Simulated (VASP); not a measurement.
# ZrTiN2 (P4/mmm) in VASP: a series of runs

Runs on ZrTiN2. Level: PBEsol. Tasks: relaxation of cell and atoms.

Program: VASP 6.6.1. These are calculated values, not measurements. Logs are shortened: lines on timing, memory, paths and dates and some standing lists are left out, and cuts for length are marked.

## 1. The cell of the first run

It takes space group P4/mmm (No. 123, tetragonal). Conventional cell: a = 3.159 Å, b = 3.159 Å, c = 4.460 Å, α = 90.00°, β = 90.00°, γ = 90.00°. Within 2.9 Å of Zr (site symmetry 4/mmm) lie 6 N at 2.23 Å. Ti (site symmetry 4/mmm) has 6 N at 2.23 Å within 2.9 Å. Within 2.9 Å of N (site symmetry 4/mmm) lie 2 Ti at 2.23 Å and 4 Zr at 2.23 Å. N (site symmetry 4/mmm) has 2 Zr at 2.23 Å and 4 Ti at 2.23 Å within 2.9 Å.

## 2. Relaxation of cell and atoms, PBEsol, target pressure 20 GPa, at which the enthalpy is minimised

INCAR reads:

```
PREC     = Accurate       # precision mode
ENCUT    = 600            # plane-wave cutoff, eV
EDIFF    = 1E-7           # SCF threshold, eV
ISMEAR   = -1             # smearing method
SIGMA    = 0.05           # smearing width, eV
LREAL    = F              # projectors in reciprocal space
LASPH    = T              # aspherical terms in the spheres
NELM     = 120            # most SCF steps
ALGO     = Normal         # electronic algorithm
ISIF     = 3              # what is computed and relaxed
LWAVE    = F              # write WAVECAR
LCHARG   = F              # write CHGCAR
GGA      = PS             # functional
IBRION   = 2              # ionic algorithm
NSW      = 80             # ionic steps
EDIFFG   = -0.01          # ionic threshold
PSTRESS  = 200.0        
GGA_COMPAT= F            
NELMIN   = 4
```

KPOINTS reads:

```
regular mesh
0
Gamma
  8 8 6
```

POSCAR reads:

```
ZrTiN2
1.0
    3.1587430000      0.0000000000      0.0000000000
    0.0000000000      3.1587430000      0.0000000000
    0.0000000000      0.0000000000      4.4596630000
Zr Ti N
1 1 2
Direct
    0.0000000000      0.0000000000      0.0000000000
    0.5000000000      0.5000000000      0.5000000000
    0.5000000000      0.5000000000      0.0000000000
    0.0000000000      0.0000000000      0.5000000000
```

Potentials or basis: VASP PAW PBE potentials, release 64 (Zr_sv, Ti_sv, N).

Command:

```console
cat potpaw_PBE.64/Zr_sv/POTCAR potpaw_PBE.64/Ti_sv/POTCAR potpaw_PBE.64/N/POTCAR > POTCAR
mpirun -np 1 vasp_std > vasp.out
```

OUTCAR:

```text
PREC = Accurate
   ENCUT = 600
   EDIFF = 1E-7
   ISMEAR = -1
   LREAL = F
   LASPH = T
   NELM = 120
   ISIF = 3
   GGA = PS
   IBRION = 2
   NSW = 80
   EDIFFG = -0.01
   PSTRESS = 200.0
   NELMIN = 4

 ion  position               nearest neighbor table
   1  0.000  0.000  0.000-   4 2.23   4 2.23   3 2.23   3 2.23   3 2.23   3 2.23   2 3.16   2 3.16
                             2 3.16   2 3.16   2 3.16   2 3.16   2 3.16   2 3.16
   2  0.500  0.500  0.500-   3 2.23   3 2.23   4 2.23   4 2.23   4 2.23   4 2.23   1 3.16   1 3.16
                             1 3.16   1 3.16   1 3.16   1 3.16   1 3.16   1 3.16
   3  0.500  0.500  0.000-   2 2.23   2 2.23   1 2.23   1 2.23   1 2.23   1 2.23
   4  0.000  0.000  0.500-   1 2.23   1 2.23   2 2.23   2 2.23   2 2.23   2 2.23

  LATTYP: Found a simple tetragonal cell.
 ALAT       =     3.1587430000
 C/A-ratio  =     1.4118473709

  Lattice vectors:

 A1 = (   3.1587430000,   0.0000000000,   0.0000000000)
 A2 = (   0.0000000000,   3.1587430000,   0.0000000000)
 A3 = (   0.0000000000,   0.0000000000,   4.4596630000)

Analysis of symmetry for initial positions (statically):
=====================================================================
 Subroutine PRICEL returns:
 Original cell was already a primitive cell.

 Routine SETGRP: Setting up the symmetry group for a
 simple tetragonal supercell.

 Subroutine GETGRP returns: Found 16 space group operations
 (whereof 16 operations were pure point group operations)
 out of a pool of 16 trial point group operations.

The static configuration has the point symmetry D_4h.

Analysis of symmetry for dynamics (positions and initial velocities):
=====================================================================
 Subroutine PRICEL returns:
 Original cell was already a primitive cell.

 Routine SETGRP: Setting up the symmetry group for a
 simple tetragonal supercell.

 Subroutine GETGRP returns: Found 16 space group operations
 (whereof 16 operations were pure point group operations)
 out of a pool of 16 trial point group operations.

The dynamic configuration has the point symmetry D_4h.

 Subroutine INISYM returns: Found 16 space group operations
 (whereof 16 operations are pure point group operations),
 and found     1 'primitive' translations

----------------------------------------------------------------------------------------

                                     Primitive cell

  volume of cell :      44.4970

  direct lattice vectors                    reciprocal lattice vectors
     3.158743000  0.000000000  0.000000000     0.316581628  0.000000000  0.000000000
     0.000000000  3.158743000  0.000000000     0.000000000  0.316581628  0.000000000
     0.000000000  0.000000000  4.459663000     0.000000000  0.000000000  0.224232190

  length of vectors
     3.158743000  3.158743000  4.459663000     0.316581628  0.316581628  0.224232190

  position of ions in fractional coordinates (direct lattice)
     0.000000000  0.000000000  0.000000000
     0.500000000  0.500000000  0.500000000
     0.500000000  0.500000000  0.000000000
     0.000000000  0.000000000  0.500000000

  ion indices of the primitive-cell ions
   primitive index   ion index
                 1           1
                 2           2
                 3           3
                 4           4

----------------------------------------------------------------------------------------

 KPOINTS: regular mesh

Automatic generation of k-mesh.
 Grid dimensions read from file:
 generate k-points for:    8    8    6

 Generating k-lattice:

  Cartesian coordinates                     Fractional coordinates (reciprocal lattice)
     0.039572703  0.000000000  0.000000000     0.125000000  0.000000000  0.000000000
     0.000000000  0.039572703  0.000000000     0.000000000  0.125000000  0.000000000
     0.000000000  0.000000000  0.037372032     0.000000000  0.000000000  0.166666667

  Length of vectors
     0.039572703  0.039572703  0.037372032

  Shift w.r.t. Gamma in fractional coordinates (k-lattice)
     0.000000000  0.000000000  0.000000000

 Subroutine IBZKPT returns following result:
 ===========================================

 Found     60 irreducible k-points:

 Following reciprocal coordinates:
            Coordinates               Weight
  0.000000  0.000000  0.000000      1.000000
  0.125000  0.000000  0.000000      4.000000
  0.250000  0.000000  0.000000      4.000000
  0.375000  0.000000  0.000000      4.000000
  0.500000  0.000000  0.000000      2.000000
  0.125000  0.125000  0.000000      4.000000
[... 16 lines left out ...]
  0.375000  0.125000  0.166667     16.000000
  0.500000  0.125000  0.166667      8.000000
 [... further k-points ...]
   k-points           NKPTS =     60   k-points in BZ     NKDIM =     60   number of bands    NBANDS=     21
   number of dos      NEDOS =    301   number of ions     NIONS =      4
   total plane-waves  NPLWV =  28224
   dimension x,y,z NGX =    28 NGY =   28 NGZ =   36
   dimension x,y,z NGXF=    56 NGYF=   56 NGZF=   72
   ions per type =               1   1   2
   NGX,Y,Z   is equivalent  to a cutoff of  14.74, 14.74, 13.42 a.u.
   NGXF,Y,Z  is equivalent  to a cutoff of  29.47, 29.47, 26.84 a.u.
 SYSTEM =  unknown system
   PREC   = accura    normal or accurate (medium, high low for compatibility)
   ISTART =      0    job   : 0-new  1-cont  2-samecut
   ICHARG =      2    charge: 1-file 2-atom 10-const
   ISPIN  =      1    spin polarized calculation?
   LNONCOLLINEAR =      F non collinear calculations
   LSORBIT =      F    spin-orbit coupling
   LASPH  =      T    aspherical Exc in radial PAW
   ENCUT  =  600.0 eV  44.10 Ry    6.64 a.u.   6.31  6.31  8.91*2*pi/ulx,y,z
   NELM   =    120;   NELMIN=  4; NELMDL= -5     # of ELM steps
   EDIFF  = 0.1E-06   stopping-criterion for ELM
   LREAL  =      F    real-space projection
   EDIFFG = -.1E-01   stopping-criterion for IOM
   NSW    =     80    number of steps for IOM
   IBRION =      2    ionic relax: 0-MD 1-quasi-New 2-CG
   NFREE  =      1    steps in history (QN), initial steepest desc. (CG)
   ISIF   =      3    stress and relaxation
   ISYM   =      2    0-nonsym 1-usesym 2-fastsym
   POTIM  = 0.5000    time-step for ionic-motion
   TEBEG  =    0.0;   TEEND  =   0.0 temperature during run
   PSTRESS=  200.0 pullay stress
   NELECT =      34.0000    total number of electrons
   NUPDOWN=      -1.0000    fix difference up-down
   EMIN   =  10.00;   EMAX   =-10.00  energy-range for DOS
   EFERMI =   0.00;   METHOD = LEGACY
   ISMEAR =    -1;   SIGMA  =   0.05  broadening in eV -4-tet -1-fermi 0-gaus
   EFERMI_NEDOS =   21; number of points for ismear=-14 and -15
   IALGO  =     38    algorithm
   IMIX   =      4    mixing-type and parameters
     AMIX     =   0.40;   BMIX     =  1.00
     AMIX_MAG =   1.60;   BMIX_MAG =  1.00
  volume/ion in A,a.u.               =      11.12        75.07
  Fermi-wavevector in a.u.,A,eV,Ry     =   1.496664  2.828285 30.477086  2.240003
  Thomas-Fermi vector in A             =   2.608651
   LORBIT       =      0    0 simple, 1 ext, 2 COOP (PROOUT), +10 PAW based schemes
   GGA     = PS    functional components
   LHFCALC =     F    Hartree Fock is set to
   AEXX    =    0.0000 exact exchange contribution
   IVDW    =     0    specifies the selected vdW correction
   LEPSILON=     F    determine dielectric tensor
   LRPA    =     F    only Hartree local field effects (RPA)
 conjugate gradient relaxation of ions
 non-spin polarized calculation
  energy-cutoff  :      600.00
  volume of cell :       44.50
 maximum number of plane-waves:      1508
 NGX is ok and might be reduce to    28
   NGX = 13   NGY = 13   NGZ = 17

--------------------------------------- Ionic step        1  -------------------------------------------

 number of electron      33.9999999 magnetization

 Free energy of the ion-electron system (eV)
  ---------------------------------------------------
  ext. energy  EPLUGINS =         0.00000000
  ---------------------------------------------------
  free energy    TOTEN  =       -41.94521616 eV

  energy without entropy =      -41.92377248  energy(sigma->0) =      -41.93449432

------------------------ aborting loop because EDIFF is reached ----------------------------------------

  FORCE on cell =-STRESS in cart. coord.  units (eV):
  Direction    XX          YY          ZZ          XY          YZ          ZX
  --------------------------------------------------------------------------------------
  -------------------------------------------------------------------------------------
  Total       -2.7432004     -2.7432004     -2.5758555      0.0000000     -0.0000000      0.0000000
  in kB      -98.7728297    -98.7728297    -92.7473374      0.0000000     -0.0000000      0.0000000
  external PRESSURE =    -296.7643323 kB  Pullay stress =     200.0000000 kB

 VOLUME and BASIS-vectors are now :
 -----------------------------------------------------------------------------
  energy-cutoff  :      600.00
  volume of cell :       44.50
      direct lattice vectors                 reciprocal lattice vectors
     3.158743000  0.000000000  0.000000000     0.316581628  0.000000000  0.000000000
     0.000000000  3.158743000  0.000000000     0.000000000  0.316581628  0.000000000
     0.000000000  0.000000000  4.459663000     0.000000000  0.000000000  0.224232190
[... 210 lines left out ...]
  FREE ENERGIE OF THE ION-ELECTRON SYSTEM (eV)
  ---------------------------------------------------
  free  energy   TOTEN  =       -41.8455778631 eV

  energy  without entropy=      -41.8260393642  energy(sigma->0) =      -41.83580861

  enthalpy is  TOTEN    =       -36.8236443902 eV   P V=        5.0219334728

--------------------------------------- Ionic step        7  -------------------------------------------

 number of electron      34.0000000 magnetization

 Free energy of the ion-electron system (eV)
  ---------------------------------------------------
  ext. energy  EPLUGINS =         0.00000000
  ---------------------------------------------------
  free energy    TOTEN  =       -41.84290922 eV

  energy without entropy =      -41.82338492  energy(sigma->0) =      -41.83314707

 E-fermi :  12.4659     XC(G=0): -13.2956

 val. band max:       12.4253309254   @ k =   0.2500   0.1250   0.0000
 cond. band min:      12.4725584024   @ k =   0.2500   0.1250   0.1667
 fundamental gap:      0.0472274770
 Fermi energy:        12.4659065370

 k-point     1 :       0.0000    0.0000    0.0000
  band No.  band energies     occupation
      1     -45.0412      2.00000
      2     -36.3399      2.00000
      3     -21.4863      2.00000
      4     -21.3264      2.00000
      5     -21.3264      2.00000
      6     -14.7062      2.00000
[... 13 lines left out ...]
     20      11.9424      1.99994
     21      13.2640      0.00000
[... 529 lines left out ...]
 k-point    24 :       0.5000    0.1250    0.1667
  band No.  band energies     occupation
      1     -45.0092      2.00000
      2     -36.2207      2.00000
      3     -21.6216      2.00000
      4     -21.4436      2.00000
      5     -21.3257      2.00000
      6     -15.3848      2.00000
[... 13 lines left out ...]
     20      15.2009      0.00000
     21      15.7385      0.00000

 [... further k-points ...]

------------------------ aborting loop because EDIFF is reached ----------------------------------------

  FORCE on cell =-STRESS in cart. coord.  units (eV):
  Direction    XX          YY          ZZ          XY          YZ          ZX
  --------------------------------------------------------------------------------------
  -------------------------------------------------------------------------------------
  Total        4.9929113      4.9929113      5.0161233      0.0000000      0.0000000      0.0000000
  in kB      198.9510640    198.9510640    199.8759853      0.0000000      0.0000000      0.0000000
  external PRESSURE =      -0.7406289 kB  Pullay stress =     200.0000000 kB

 VOLUME and BASIS-vectors are now :
 -----------------------------------------------------------------------------
  energy-cutoff  :      600.00
  volume of cell :       40.21
      direct lattice vectors                 reciprocal lattice vectors
     3.052434799  0.000000000  0.000000000     0.327607325  0.000000000  0.000000000
     0.000000000  3.052434799  0.000000000     0.000000000  0.327607325  0.000000000
     0.000000000 -0.000000000  4.315442875     0.000000000 -0.000000000  0.231725927

 POSITION                                       TOTAL-FORCE (eV/Angst)
 -----------------------------------------------------------------------------------
      0.00000      0.00000      0.00000         0.000000      0.000000      0.000000
      1.52622      1.52622      2.15772         0.000000     -0.000000      0.000000
      1.52622      1.52622      0.00000         0.000000      0.000000      0.000000
      0.00000     -0.00000      2.15772         0.000000      0.000000      0.000000
 -----------------------------------------------------------------------------------
    total drift:                                0.000000      0.000000      0.000000

  FREE ENERGIE OF THE ION-ELECTRON SYSTEM (eV)
  ---------------------------------------------------
  free  energy   TOTEN  =       -41.8429092191 eV

  energy  without entropy=      -41.8233849239  energy(sigma->0) =      -41.83314707

  enthalpy is  TOTEN    =       -36.8236736676 eV   P V=        5.0192355514

 reached required accuracy - stopping structural energy minimisation
```

It took 11 min on 1 thread of Intel Xeon 8259CL, shared host; peak memory 0.24 GiB.

Results:

* Free energy: -41.8429 eV
* Relaxed volume: 10.05 Å³/atom
* Relaxed cell: a = 3.052 Å, b = 3.052 Å, c = 4.315 Å, α = 90.00°, β = 90.00°, γ = 90.00°
* Space group after relaxing (to 0.1 Å): P4/mmm (No. 123)
* Energy change on relaxing (the run minimises the enthalpy): +25.6 meV/atom
* Ionic steps: 7
* Pressure after relaxing: 19.9 GPa
* Band gap on the k mesh: zero (bands 17 and 18 overlap by 4.15 eV)

Stress tensor (GPa, compression positive):
```
19.90  0.00  0.00
 0.00 19.90  0.00
 0.00  0.00 19.99
```

Step by step:
```
step  energy change (eV)  largest force (eV/Å)  pressure (GPa)  volume (Å³)
   1              0.0000                0.0000           -9.68        44.50
   2              3.4005                0.0000          135.95        32.50
   3              0.0679                0.0000           17.34        40.50
   4              0.0953                0.0000           19.42        40.27
   5              0.1054                0.0000           20.14        40.18
   6              0.0996                0.0000           19.75        40.23
   7              0.1023                0.0000           19.93        40.21
```

Final structure:
```xyz
4
Lattice="3.0524 0.0000 0.0000 0.0000 3.0524 0.0000 0.0000 0.0000 4.3154" Properties=species:S:1:pos:R:3 pbc="T T T"
Zr    0.0000    0.0000    0.0000
Ti    1.5262    1.5262    2.1577
N     1.5262    1.5262    0.0000
N     0.0000    0.0000    2.1577
```

Levels at points of the mesh, in eV from the Fermi level:
| k point | band 15 | band 16 | band 17 | band 18 | band 19 | band 20 |
| --- | --- | --- | --- | --- | --- | --- |
| (0.00, 0.00, 0.00) | -2.40 | -2.40 | -2.32 | -0.55 | -0.55 | -0.52 |
| (0.50, 0.00, 0.00) | -5.14 | -4.19 | 0.73 | 1.30 | 1.61 | 2.59 |
| (0.50, 0.50, 0.00) | -3.52 | -2.92 | -2.92 | -2.56 | 1.77 | 2.26 |
| (0.00, 0.00, 0.50) | -3.22 | -3.22 | -2.54 | -2.06 | 0.98 | 1.57 |
| (0.50, 0.00, 0.50) | -5.54 | -5.54 | 1.60 | 1.74 | 1.97 | 3.94 |
| (0.50, 0.50, 0.50) | -4.26 | -4.26 | 0.64 | 0.64 | 1.84 | 1.84 |

Caveat: the cell is relaxed towards a set pressure, so the run minimises the enthalpy, not the energy; the PAW data sets were made with another functional, which shifts forces and pressure a little.

## 3. Relaxation of cell and atoms, PBEsol, target pressure 30 GPa, at which the enthalpy is minimised

INCAR reads:

```
  ALGO = Normal
  EDIFF = 1E-7
  EDIFFG = -0.01
  ENCUT = 600
  GGA = PS
  GGA_COMPAT = F
  IBRION = 2
  ISIF = 3
  ISMEAR = -1
  LASPH = T
  LCHARG = F
  LREAL = F
  LWAVE = F
  NELM = 120
  NELMIN = 4
  NSW = 80
  PREC = Accurate
  PSTRESS = 300.0
  SIGMA = 0.05
```

KPOINTS reads:

```
k-points
0
Gamma
  8 8 6
```

POSCAR is that of step 2.

Potentials or basis: VASP PAW PBE potentials, release 64 (Zr_sv, Ti_sv, N).

Command:

```console
cat potpaw_PBE.64/Zr_sv/POTCAR potpaw_PBE.64/Ti_sv/POTCAR potpaw_PBE.64/N/POTCAR > POTCAR
mpirun -np 1 vasp_std > vasp.out
```

Run time: 11 min. Hardware: 1 thread of Intel Xeon 8259CL, shared host; peak memory 0.24 GiB.

It converged, with:

```yaml
Free_energy: -41.6785 eV
Relaxed_volume: 9.79 Å³/atom
Relaxed_cell: a = 3.025 Å, b = 3.025 Å, c = 4.278 Å, α = 90.00°, β = 90.00°, γ = 90.00°
Space_group_after_relaxing_to_0.1_Å: P4/mmm (No. 123)
Energy_change_on_relaxing_the_run_minimises_the_enthalpy: +66.7 meV/atom
Ionic_steps: 7
Pressure_after_relaxing: 30.0 GPa
Band_gap_on_the_k_mesh: zero (bands 17 and 18 overlap by 4.21 eV)
```

Step by step:
| step | energy change (eV) | largest force (eV/Å) | pressure (GPa) | volume (Å³) |
| --- | --- | --- | --- | --- |
| 1 | 0.0000 | 0.0000 | -9.68 | 44.50 |
| 2 | 7.4312 | 0.0000 | 242.16 | 29.01 |
| 3 | 0.1711 | 0.0000 | 24.48 | 39.71 |
| 4 | 0.2381 | 0.0000 | 28.43 | 39.31 |
| 5 | 0.2668 | 0.0000 | 30.01 | 39.15 |
| 6 | 0.2668 | 0.0000 | 30.01 | 39.15 |
| 7 | 0.2668 | 0.0000 | 30.01 | 39.15 |

Final structure:
```
CELL_PARAMETERS angstrom
3.02526 0.00000 0.00000
0.00000 3.02526 0.00000
0.00000 0.00000 4.27751
ATOMIC_POSITIONS crystal
Zr 0.00000 0.00000 0.00000
Ti 0.50000 0.50000 0.50000
N 0.50000 0.50000 0.00000
N 0.00000 0.00000 0.50000
```

Levels at points of the mesh, in eV from the Fermi level:
| k point | band 15 | band 16 | band 17 | band 18 | band 19 | band 20 |
| --- | --- | --- | --- | --- | --- | --- |
| (0.00, 0.00, 0.00) | -2.43 | -2.43 | -2.34 | -0.57 | -0.57 | -0.55 |
| (0.50, 0.00, 0.00) | -5.27 | -4.22 | 0.76 | 1.35 | 1.69 | 2.74 |
| (0.50, 0.50, 0.00) | -3.65 | -2.90 | -2.90 | -2.54 | 1.85 | 2.36 |
| (0.00, 0.00, 0.50) | -3.25 | -3.25 | -2.63 | -2.14 | 1.02 | 1.64 |
| (0.50, 0.00, 0.50) | -5.68 | -5.68 | 1.67 | 1.82 | 2.05 | 4.09 |
| (0.50, 0.50, 0.50) | -4.24 | -4.24 | 0.67 | 0.67 | 1.88 | 1.88 |

Caveat: the cell is relaxed towards a set pressure, so the run minimises the enthalpy, not the energy; the PAW data sets were made with another functional, which shifts forces and pressure a little.

The gap in the log of VASP goes by the Fermi energy; the results here count the filled bands.